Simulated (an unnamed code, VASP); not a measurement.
# TiC in two plane-wave programs

Aim: how closely do two programs agree when they are given the same cell, functional and k mesh? The cell is taken from a series of runs on this material, whose earlier steps may have relaxed, scaled, displaced or heated it; both programs get it as it stands.

Calculated with the unnamed code; plane waves, with VASP 6.6.1 beside it; PBEsol.

### Step 1. Starting point

It takes space group Fm-3m (No. 225, cubic). Conventional cell: a = 4.175 Å, b = 4.175 Å, c = 4.175 Å, α = 90.00°, β = 90.00°, γ = 90.00°. C has 6 Ti at 2.09 Å nearest. Ti has 6 C at 2.09 Å nearest. Farther neighbours are not listed.

### Step 2. The unnamed code: single point, PBEsol, pair 1

The unnamed code runs on its PAW soft_1 files.

A single point takes one fixed geometry, so differences don't come from the geometry; what else differs is listed under the comparison.

input.yaml reads:

```yaml
crystal:
  lattice:
    - [0.0, 2.0876067874, 2.0876067874]
    - [2.0876067874, 0.0, 2.0876067874]
    - [2.0876067874, 2.0876067874, 0.0]
  atoms:
    - { symbol: C, position: [0.5, 0.5, 0.5] }
    - { symbol: Ti, position: [0.0, 0.0, 0.0] }
kpoints:
  mp_grid: { grid: [16, 16, 16] }
hamiltonian:
  xc: pbesol
  pseudopotentials: { kind: paw, paw: { folder: soft_1 }, xc_functional: pbe }
scf:
  occupations: { method: methfessel_paxton, width: 0.2 }
output:
  forces: true
  stress: true
  eigenvalues: true
```

On the command line:

```sh
> dft run input.yaml --threads 4 --pin off --max-ram 10240MiB --backend cpu --events-out ev --progress --plain --runs-dir out
```

Numbers of over 12 decimals in the logs are rounded to 6 here.

Log:

```text
Engine: dft, x86_64-unknown-linux-gnu
Pseudopotentials: kind: paw
Pseudopotential: C, paw, valence charge 4, recommended cutoff 420 eV (normal), soft_1/C.paw
Pseudopotential: Ti, paw, valence charge 12, recommended cutoff 420 eV (normal), soft_1/Ti.paw
Functional definition: PBEsol
  exchange = pbesol_x
  correlation = pbesol_c
Crystal: 2 atoms, lattice volume = 18.196 Å³
Basis set: ecut = 420 eV, 339 PW (Γ), exchange–correlation on 40×40×40 points (8 copies of the dense FFT grid, shifted against one another)
Bands: 12, of which v1, the nominal top of the filled ones, is band 8 counted from 1 (7 counted from 0)
Symmetry: 48 space group operations
Space group: Fm-3m (ITA 225), of the structure as read, at distance tolerance 2.6e-5 Å
k-points: 145 of 4096
Non-local potential: C, projectors of the file, l = 0: 2, l = 1: 2, l = 2: 1
Non-local potential: Ti, projectors of the file, l = 0: 3, l = 1: 2, l = 2: 3, l = 3: 1
PAW form: soft (Blöchl's): semilocal exchange-correlation on the pseudo side does not see the compensation charge
PAW frozen core: C, regenerated for the run's functional, and the local potential with it (the file was generated under x = pbe(κ = 0.804, μ = 0.219515), c = pbe(β = 0.066725))
PAW frozen core: Ti, regenerated for the run's functional, and the local potential with it (the file was generated under x = pbe(κ = 0.804, μ = 0.219515), c = pbe(β = 0.066725))
PAW one-centre angular grid: C, 110 points (default); XC on 64 Gauss nodes
PAW one-centre angular grid: Ti, 590 points (default); XC on 64 Gauss nodes
Initial density: superposition of atomic densities (chi_scale 0.1, normalization cell, long waves kept (reshape's long-wave potential 0.00 eV rms))
Initial wavefunctions: pseudopotential atomic-orbital guess
Functional: x = pbesol(κ = 0.804, μ = 0.123457), c = pbesol(β = 0.046)
SCF iter   1: F=—  HF=-2723.346972 eV  |F-HF|=—  |Δ(HF+E_count)|=         —  Δρ=1.47e-1  dr2=4.89e0  ethr=3.10e-3  ⟨swp⟩=4.4  Hψ=8542  notcnv=0
preconditioner: auto → none  [metal: Δε(μ)=0.084 eV  Ē_g=20.786 eV  σ=0.200 eV  W_gap=0.34  n_scr=8 (ndim 8)  ℏωp=32.6 eV  f_vac=0.000  D(μ)=0.24/eV (n_scr^D=0)  sad-step TF]
SCF iter   2: F=—  HF=-2722.833212 eV  |F-HF|=—  |Δ(HF+E_count)|=   5.14e-1  S|Δr|=    0.00e0  Δρ=1.04e-1  dr2=2.48e0  ethr=3.10e-3  ⟨swp⟩=2.0  Hψ=3407  notcnv=0
SCF iter   3: F=—  HF=-2722.306219 eV  |F-HF|=—  |Δ(HF+E_count)|=   5.27e-1  S|Δr|=    0.00e0  Δρ=8.79e-3  dr2=7.60e-3  ethr=3.10e-3  ⟨swp⟩=2.7  Hψ=3453  notcnv=0
SCF iter   4: F=—  HF=-2722.303251 eV  |F-HF|=—  |Δ(HF+E_count)|=   2.97e-3  S|Δr|=    0.00e0  Δρ=1.45e-3  dr2=1.07e-4  ethr=4.75e-5  ⟨swp⟩=2.1  Hψ=4124  notcnv=0
SCF iter   5: F=—  HF=-2722.303499 eV  |F-HF|=—  |Δ(HF+E_count)|=   2.47e-4  S|Δr|=    0.00e0  Δρ=3.45e-4  dr2=1.43e-5  ethr=6.70e-7  ⟨swp⟩=2.1  Hψ=2220  notcnv=0
SCF iter   6: F=—  HF=-2722.303494 eV  |F-HF|=—  |Δ(HF+E_count)|=   4.35e-6  S|Δr|=    0.00e0  Δρ=1.84e-5  dr2=4.00e-8  ethr=6.25e-10  ⟨swp⟩=3.4  Hψ=7828  notcnv=0
SCF iter   7: F=-2722.303494 eV  HF=-2722.303494 eV  |F-HF|=2.41e-11  |Δ(HF+E_count)|=   6.75e-9  S|Δr|=    0.00e0  Δρ=8.53e-7  dr2=7.84e-11  ethr=2.50e-10  ⟨swp⟩=2.0  Hψ=5563  notcnv=0
SCF 1 converged in 7 iterations: F = -2722.303494 eV  dr2 = 7.84e-11
  greatest PAW one-centre occupation: 0.998 electrons in one spin orbital (limit 2), on the Ti atom at site 1 (counted from 0), in its partial waves of l = 0
SCF converged after 7 iterations
Stability not checked: this state was not tested for a lower state beside it, because cold or Methfessel-Paxton smearing, or corrected tetrahedra, fill the levels in a way that the test cannot read (fill_not_monotonic; see scf.lower_state_search)
Free energy (F): -2722.303494 eV
Harris-Foulkes:  -2722.303494 eV  (|F-HF|=2.41e-11)
Internal energy: -2722.303246 eV  (E = F + TS)
E sigma→0 (E₀):  -2722.303432 eV
Entropy (-TS):   -0.000248 eV (-0.124 meV/atom)
Fermi energy:    16.476703 eV
--- Per-component energies (eV) ---
  E_band       = -80.387236
  E_kinetic    = 372.689436
  E_local      = -763.369729  (includes V_loc(G=0)·N_el)
  E_nonlocal   = 85.583050
  E_hartree    = 306.539235
  E_xc         = -165.364436
  E_vxc        = -207.349447  (∫ρ·V_xc dr)
  E_paw        = -1113.145476  (= ΣΔE_a)
  E_vpaw       = -181.018751  (= ΣTr[D̂ρ^β])
  E_aug_tail   = -0.000076  (compensation charges beyond the density's cutoff)
  E_ewald      = -1445.395737
  E_core_change = 0.160485  (= ΣΔE_core)
  E_smearing   = -0.000248  (= −TS)
  E_closure    = 0.000000  (closes the sum)
  Σ components = -2722.303494   (vs F -2722.303494, Δ=0.00e0)
--- Forces (eV/Å), atoms counted from 1 ---
  atom   1  C      0.00000000    -0.00000000     0.00000000
  atom   2  Ti    -0.00000000    -0.00000000     0.00000000
  max |Σ_I F_I| component: 1.22e-30 eV/Å
--- Stress (GPa, compression-positive) ---
       26.332737      -0.000000      -0.000000
        0.000000      26.332737      -0.000000
       -0.000000       0.000000      26.332737
  P = ⅓ Tr σ = 26.3327 GPa (263.327 kbar)
--- Band table (eV; the first three rows and the last of 145) ---
  k-point 0: bands = [... 4 lower, 3.6200, 17.1754, 17.1754, 17.1754, 18.3334, 18.3334, 18.3334, 18.4595]
  k-point 1: bands = [... 4 lower, 3.7228, 16.6909, 16.9715, 16.9715, 17.6101, 17.6101, 18.6133, 19.5397]
  k-point 2: bands = [... 4 lower, 4.0234, 15.7437, 16.1347, 16.1347, 17.6824, 17.6824, 19.0102, 20.7497]
  k-point 144: bands = [... 4 lower, 6.7151, 13.1201, 13.1201, 13.5071, 19.6661, 19.6661, 20.5963, 22.5420]
```

Elapsed: 0.72 s, on 4 threads of AMD EPYC 7B13 (Zen 3), shared host; peak memory 0.38 GiB.

Reading the cycles: dr2 is the Hartree energy of the density residual (eV), the measure of convergence; HF is the Harris–Foulkes estimate of the energy, which meets the free energy F at convergence.

The run ends at a pressure of 26.33 GPa.

### Step 3. VASP: single point, PBEsol, pair 1

The same cell, functional, mesh and smearing now go to VASP, with its own data sets.

Lines of VASP's logs that name or quote its potential files are left out.

INCAR reads:

```
SYSTEM = TiC
PREC = Accurate
ENCUT = 600
EDIFF = 1E-06
NELM = 120
ISMEAR = 1
SIGMA = 0.2
LREAL = .FALSE.
ALGO = Normal
GGA = PS
NBANDS = 14
LASPH = .TRUE.
LORBIT = 11
LWAVE = .FALSE.
LCHARG = .FALSE.
ISIF = 2
GGA_COMPAT = .FALSE.
```

POSCAR reads:

```
TiC
1.0
    0.0000000000      2.0876067874      2.0876067874
    2.0876067874      0.0000000000      2.0876067874
    2.0876067874      2.0876067874      0.0000000000
C Ti
1 1
Direct
    0.5000000000      0.5000000000      0.5000000000
    0.0000000000      0.0000000000      0.0000000000
```

KPOINTS reads:

```
Automatic mesh
0
Gamma
16 16 16
0 0 0
```

Potentials, in the order of the species: C and Ti_sv (PBE family, release 64).

On the command line:

```sh
> mpirun -np 1 vasp_std
```

Log:

```text
[banner, memory and clock lines left out]
running    1 mpi-ranks, on    1 nodes
 distrk:  each k-point on    1 cores,    1 groups
 distr:  one band on    1 cores,    1 groups

 POSCAR found type information on POSCAR C Ti
 POSCAR found :  2 types and       2 ions
|                                                                             |
|               ----> ADVICE to this user running VASP <----                  |
|                                                                             |
|     You enforced a specific xc type in the INCAR file but a different       |
|     [... a line on the potential file left out ...]
|     I HOPE YOU KNOW WHAT YOU ARE DOING!                                     |
|                                                                             |

 LDA part: xc-table for (Slater+PW92), standard interpolation
 POSCAR, INCAR and KPOINTS ok, starting setup
 FFT: planning ... GRIDC
 FFT: planning ... GRID_SOFT
 FFT: planning ... GRID
 WAVECAR not read
 entering main loop
       N       E                     dE             d eps       ncg     rms          rms(c)
DAV:   1     0.126813737248E+03    0.12681E+03   -0.88508E+03  4060   0.154E+03
DAV:   2    -0.164688046313E+02   -0.14328E+03   -0.13502E+03  4276   0.379E+02
DAV:   3    -0.244633645023E+02   -0.79946E+01   -0.78072E+01  5278   0.864E+01
DAV:   4    -0.247946500476E+02   -0.33129E+00   -0.33101E+00  5082   0.157E+01
DAV:   5    -0.248032930281E+02   -0.86430E-02   -0.86426E-02  5356   0.221E+00    0.212E+01
DAV:   6    -0.200385009314E+02    0.47648E+01   -0.11479E+01  5790   0.607E+01    0.644E+00
DAV:   7    -0.196915844706E+02    0.34692E+00   -0.16395E+00  4894   0.193E+01    0.607E+00
DAV:   8    -0.196719484335E+02    0.19636E-01   -0.13995E-01  4694   0.524E+00    0.190E+00
DAV:   9    -0.196799285808E+02   -0.79801E-02   -0.46058E-02  5152   0.181E+00    0.952E-01
DAV:  10    -0.196778112966E+02    0.21173E-02   -0.63709E-03  5078   0.116E+00    0.606E-01
DAV:  11    -0.196769988978E+02    0.81240E-03   -0.26227E-03  4444   0.749E-01    0.554E-02
DAV:  12    -0.196769688234E+02    0.30074E-04   -0.13606E-04  4558   0.182E-01    0.219E-02
DAV:  13    -0.196769600415E+02    0.87820E-05   -0.15847E-05  5404   0.592E-02    0.125E-02
DAV:  14    -0.196769589942E+02    0.10472E-05   -0.48382E-06  4450   0.338E-02    0.435E-03
DAV:  15    -0.196769590216E+02   -0.27409E-07   -0.16856E-07  2372   0.613E-03
   1 F= -.19676959E+02 E0= -.19676878E+02  d E =-.242895E-03
```

Hardware: 1 MPI rank of Intel Xeon Platinum 8259CL at 2.50GHz (Skylake/Cascade Lake), shared host.

Parts of OUTCAR (step 3):

```text
ion  position               nearest neighbor table
   1  0.500  0.500  0.500-   2 2.09   2 2.09   2 2.09   2 2.09   2 2.09   2 2.09
   2  0.000  0.000  0.000-   1 2.09   1 2.09   1 2.09   1 2.09   1 2.09   1 2.09

  LATTYP: Found a face centered cubic cell.
 ALAT       =     4.1752135748

 Subroutine GETGRP returns: Found 48 space group operations
 (whereof 48 operations were pure point group operations)

The static configuration has the point symmetry O_h .

 Found    145 irreducible k-points:

   k-points           NKPTS =    145   k-points in BZ     NKDIM =    145   number of bands    NBANDS=     14

   dimension x,y,z NGX =    24 NGY =   24 NGZ =   24
   dimension x,y,z NGXF=    48 NGYF=   48 NGZF=   48

   ENCUT  =  600.0 eV  44.10 Ry    6.64 a.u.   5.90  5.90  5.90*2*pi/ulx,y,z

   NELECT =      16.0000    total number of electrons

 k-points in reciprocal lattice and weights: Automatic mesh
   0.00000000  0.00000000  0.00000000       0.000
   0.06250000  0.00000000  0.00000000       0.002
   0.12500000  0.00000000  0.00000000       0.002
   0.18750000  0.00000000  0.00000000       0.002
   0.25000000  0.00000000  0.00000000       0.002
   0.31250000  0.00000000  0.00000000       0.002
   0.37500000  0.00000000  0.00000000       0.002
   0.43750000  0.00000000  0.00000000       0.002
   0.50000000  0.00000000  0.00000000       0.001
[...]
-0.31250000  0.50000000  0.18750000       0.003
  -0.25000000  0.50000000  0.25000000       0.001

 average (electrostatic) potential at core
       1 -43.2139       2 -69.1994

 E-fermi :  10.6435

 k-point     1 :       0.0000    0.0000    0.0000
  band No.  band energies     occupation
      1     -45.3663      2.00000
      2     -21.4190      2.00000
      3     -21.4190      2.00000
      4     -21.4190      2.00000
      5      -2.2231      2.00000
      6      11.3387     -0.00001
      7      11.3387     -0.00001
      8      11.3387     -0.00001
      9      12.4975     -0.00000
     10      12.4975     -0.00000
    ...

 k-point     2 :       0.0625    0.0000    0.0000
  band No.  band energies     occupation
      1     -45.3617      2.00000
      2     -21.4494      2.00000
      3     -21.4216      2.00000
      4     -21.4216      2.00000
      5      -2.1202      2.00000
      6      10.8560     -0.06089
      7      11.1351     -0.00279
      8      11.1351     -0.00279
      9      11.7701     -0.00000
     10      11.7701     -0.00000
    ...

 k-point     3 :       0.1250    0.0000    0.0000
  band No.  band energies     occupation
    ...
      4     -21.4291      2.00000
      5      -1.8188      2.00000
      6       9.9108      2.00000
      7      10.2998      2.03550
      8      10.2998      2.03550
      9      11.8429     -0.00000
     10      11.8429     -0.00000
     11      13.1697     -0.00000
     12      14.9053      0.00000
     13      14.9053      0.00000
    ...

  Total        3.0065200      3.0065200      3.0065200      0.0000000      0.0000000      0.0000000
  in kB      264.7272125    264.7272125    264.7272125      0.0000000      0.0000000      0.0000000
  external PRESSURE =     264.7272125 kB  Pullay stress =       0.0000000 kB

  energy-cutoff  :      600.00
  volume of cell :       18.20
      direct lattice vectors                 reciprocal lattice vectors
     0.000000000  2.087606787  2.087606787    -0.239508706  0.239508706  0.239508706
     2.087606787  0.000000000  2.087606787     0.239508706 -0.239508706  0.239508706
     2.087606787  2.087606787  0.000000000     0.239508706  0.239508706 -0.239508706

 POSITION                                       TOTAL-FORCE (eV/Angst)
 -----------------------------------------------------------------------------------
      2.08761      2.08761      2.08761        -0.000000     -0.000000      0.000000
      0.00000      0.00000      0.00000         0.000000      0.000000     -0.000000
 -----------------------------------------------------------------------------------
    total drift:                                0.000000     -0.000000     -0.000000

  FREE ENERGIE OF THE ION-ELECTRON SYSTEM (eV)
  ---------------------------------------------------
  free  energy   TOTEN  =       -19.6769590216 eV

  energy  without entropy=      -19.6767161268  energy(sigma->0) =      -19.67687806

 total charge
# of ion       s       p       d       tot
------------------------------------------
    1        0.905   1.557   0.000   2.461
    2        2.227   6.313   2.113  10.654
--------------------------------------------------
tot          3.132   7.870   2.113  13.115

[... 3 further parts left out ...]
```

The run ends at a pressure of 26.47 GPa.

### Step 4. Side by side

Known differences besides the potentials themselves: the cutoff is 420 eV in the unnamed code and 600 eV in VASP; the unnamed code makes its cores anew for this functional, VASP keeps those of its PBE data sets. Total energies have different zeros and are not compared.

The two programs side by side:

```tsv
quantity	unnamed code	VASP	difference
pressure (GPa)	26.33	26.47	-0.14
```

### Step 5. VASP: single point, PBEsol, pair 2

With cell and atoms fixed, the geometry can't cause a difference; cores, projectors, grids and the points listed under the comparison can. The cell compared in this pair holds 17.80 Å³, against 18.20 Å³ for the pair before.

INCAR is that of step 3.

POSCAR reads:

```
TiC
1.0
    0.0000000000      2.0723682384      2.0723682384
    2.0723682384      0.0000000000      2.0723682384
    2.0723682384      2.0723682384      0.0000000000
C Ti
1 1
Direct
    0.5000000000      0.5000000000      0.5000000000
    0.0000000000      0.0000000000      0.0000000000
```

KPOINTS is that of step 3.

On the command line:

```sh
> mpirun -np 1 vasp_std
```

Log:

```text
[banner, memory and clock lines left out]
running    1 mpi-ranks, on    1 nodes
[...]
[... a notice as in an earlier step ...]

 LDA part: xc-table for (Slater+PW92), standard interpolation
 POSCAR, INCAR and KPOINTS ok, starting setup
[...]
entering main loop
       N       E                     dE             d eps       ncg     rms          rms(c)
DAV:   1     0.126451076568E+03    0.12645E+03   -0.88408E+03  4084   0.155E+03
DAV:   2    -0.163628339929E+02   -0.14281E+03   -0.13444E+03  4300   0.376E+02
DAV:   3    -0.243252433028E+02   -0.79624E+01   -0.77938E+01  5180   0.861E+01
DAV:   4    -0.246535557255E+02   -0.32831E+00   -0.32805E+00  5096   0.162E+01
[...]
DAV:  13    -0.196009810805E+02    0.70486E-05   -0.12918E-05  5306   0.525E-02    0.185E-02
DAV:  14    -0.196009794559E+02    0.16246E-05   -0.73965E-06  4354   0.405E-02    0.424E-03
DAV:  15    -0.196009795241E+02   -0.68223E-07   -0.24004E-07  2378   0.732E-03
   1 F= -.19600980E+02 E0= -.19600914E+02  d E =-.195247E-03
```

Parts of OUTCAR (step 5):

```text
  Total        3.8720218      3.8720218      3.8720218      0.0000000      0.0000000     -0.0000000
  in kB      348.5118902    348.5118902    348.5118902      0.0000000      0.0000000     -0.0000000
  external PRESSURE =     348.5118902 kB  Pullay stress =       0.0000000 kB

 POSITION                                       TOTAL-FORCE (eV/Angst)
 -----------------------------------------------------------------------------------
      2.07237      2.07237      2.07237         0.000000      0.000000      0.000000
      0.00000      0.00000      0.00000        -0.000000     -0.000000     -0.000000
 -----------------------------------------------------------------------------------
    total drift:                                0.000000     -0.000000     -0.000000

  FREE ENERGIE OF THE ION-ELECTRON SYSTEM (eV)
  ---------------------------------------------------
  free  energy   TOTEN  =       -19.6009795241 eV

  energy  without entropy=      -19.6007842771  energy(sigma->0) =      -19.60091444

[... 1 part as in an earlier step ...]

[... 2 further parts left out ...]
[key lines of the parts left out:]
E-fermi :  10.9269
```

The run ends at a pressure of 34.85 GPa.

(Continued in part 2 of 2.)

[Lines on the potential files, build, host, timing and source positions are cut from VASP's logs without a mark.]

[Logs are printed without paths, hosts, clocks, repeated set-up lines and the standing remarks that a program may print on its own settings, such as how far it seeks lower states.]

[Hosts, paths, dates, database ids (printed as entryN), source tags and the programs' standing remarks are cut or masked in the printed files.]

[VASP runs that did not converge can be left out without a line of their own.]
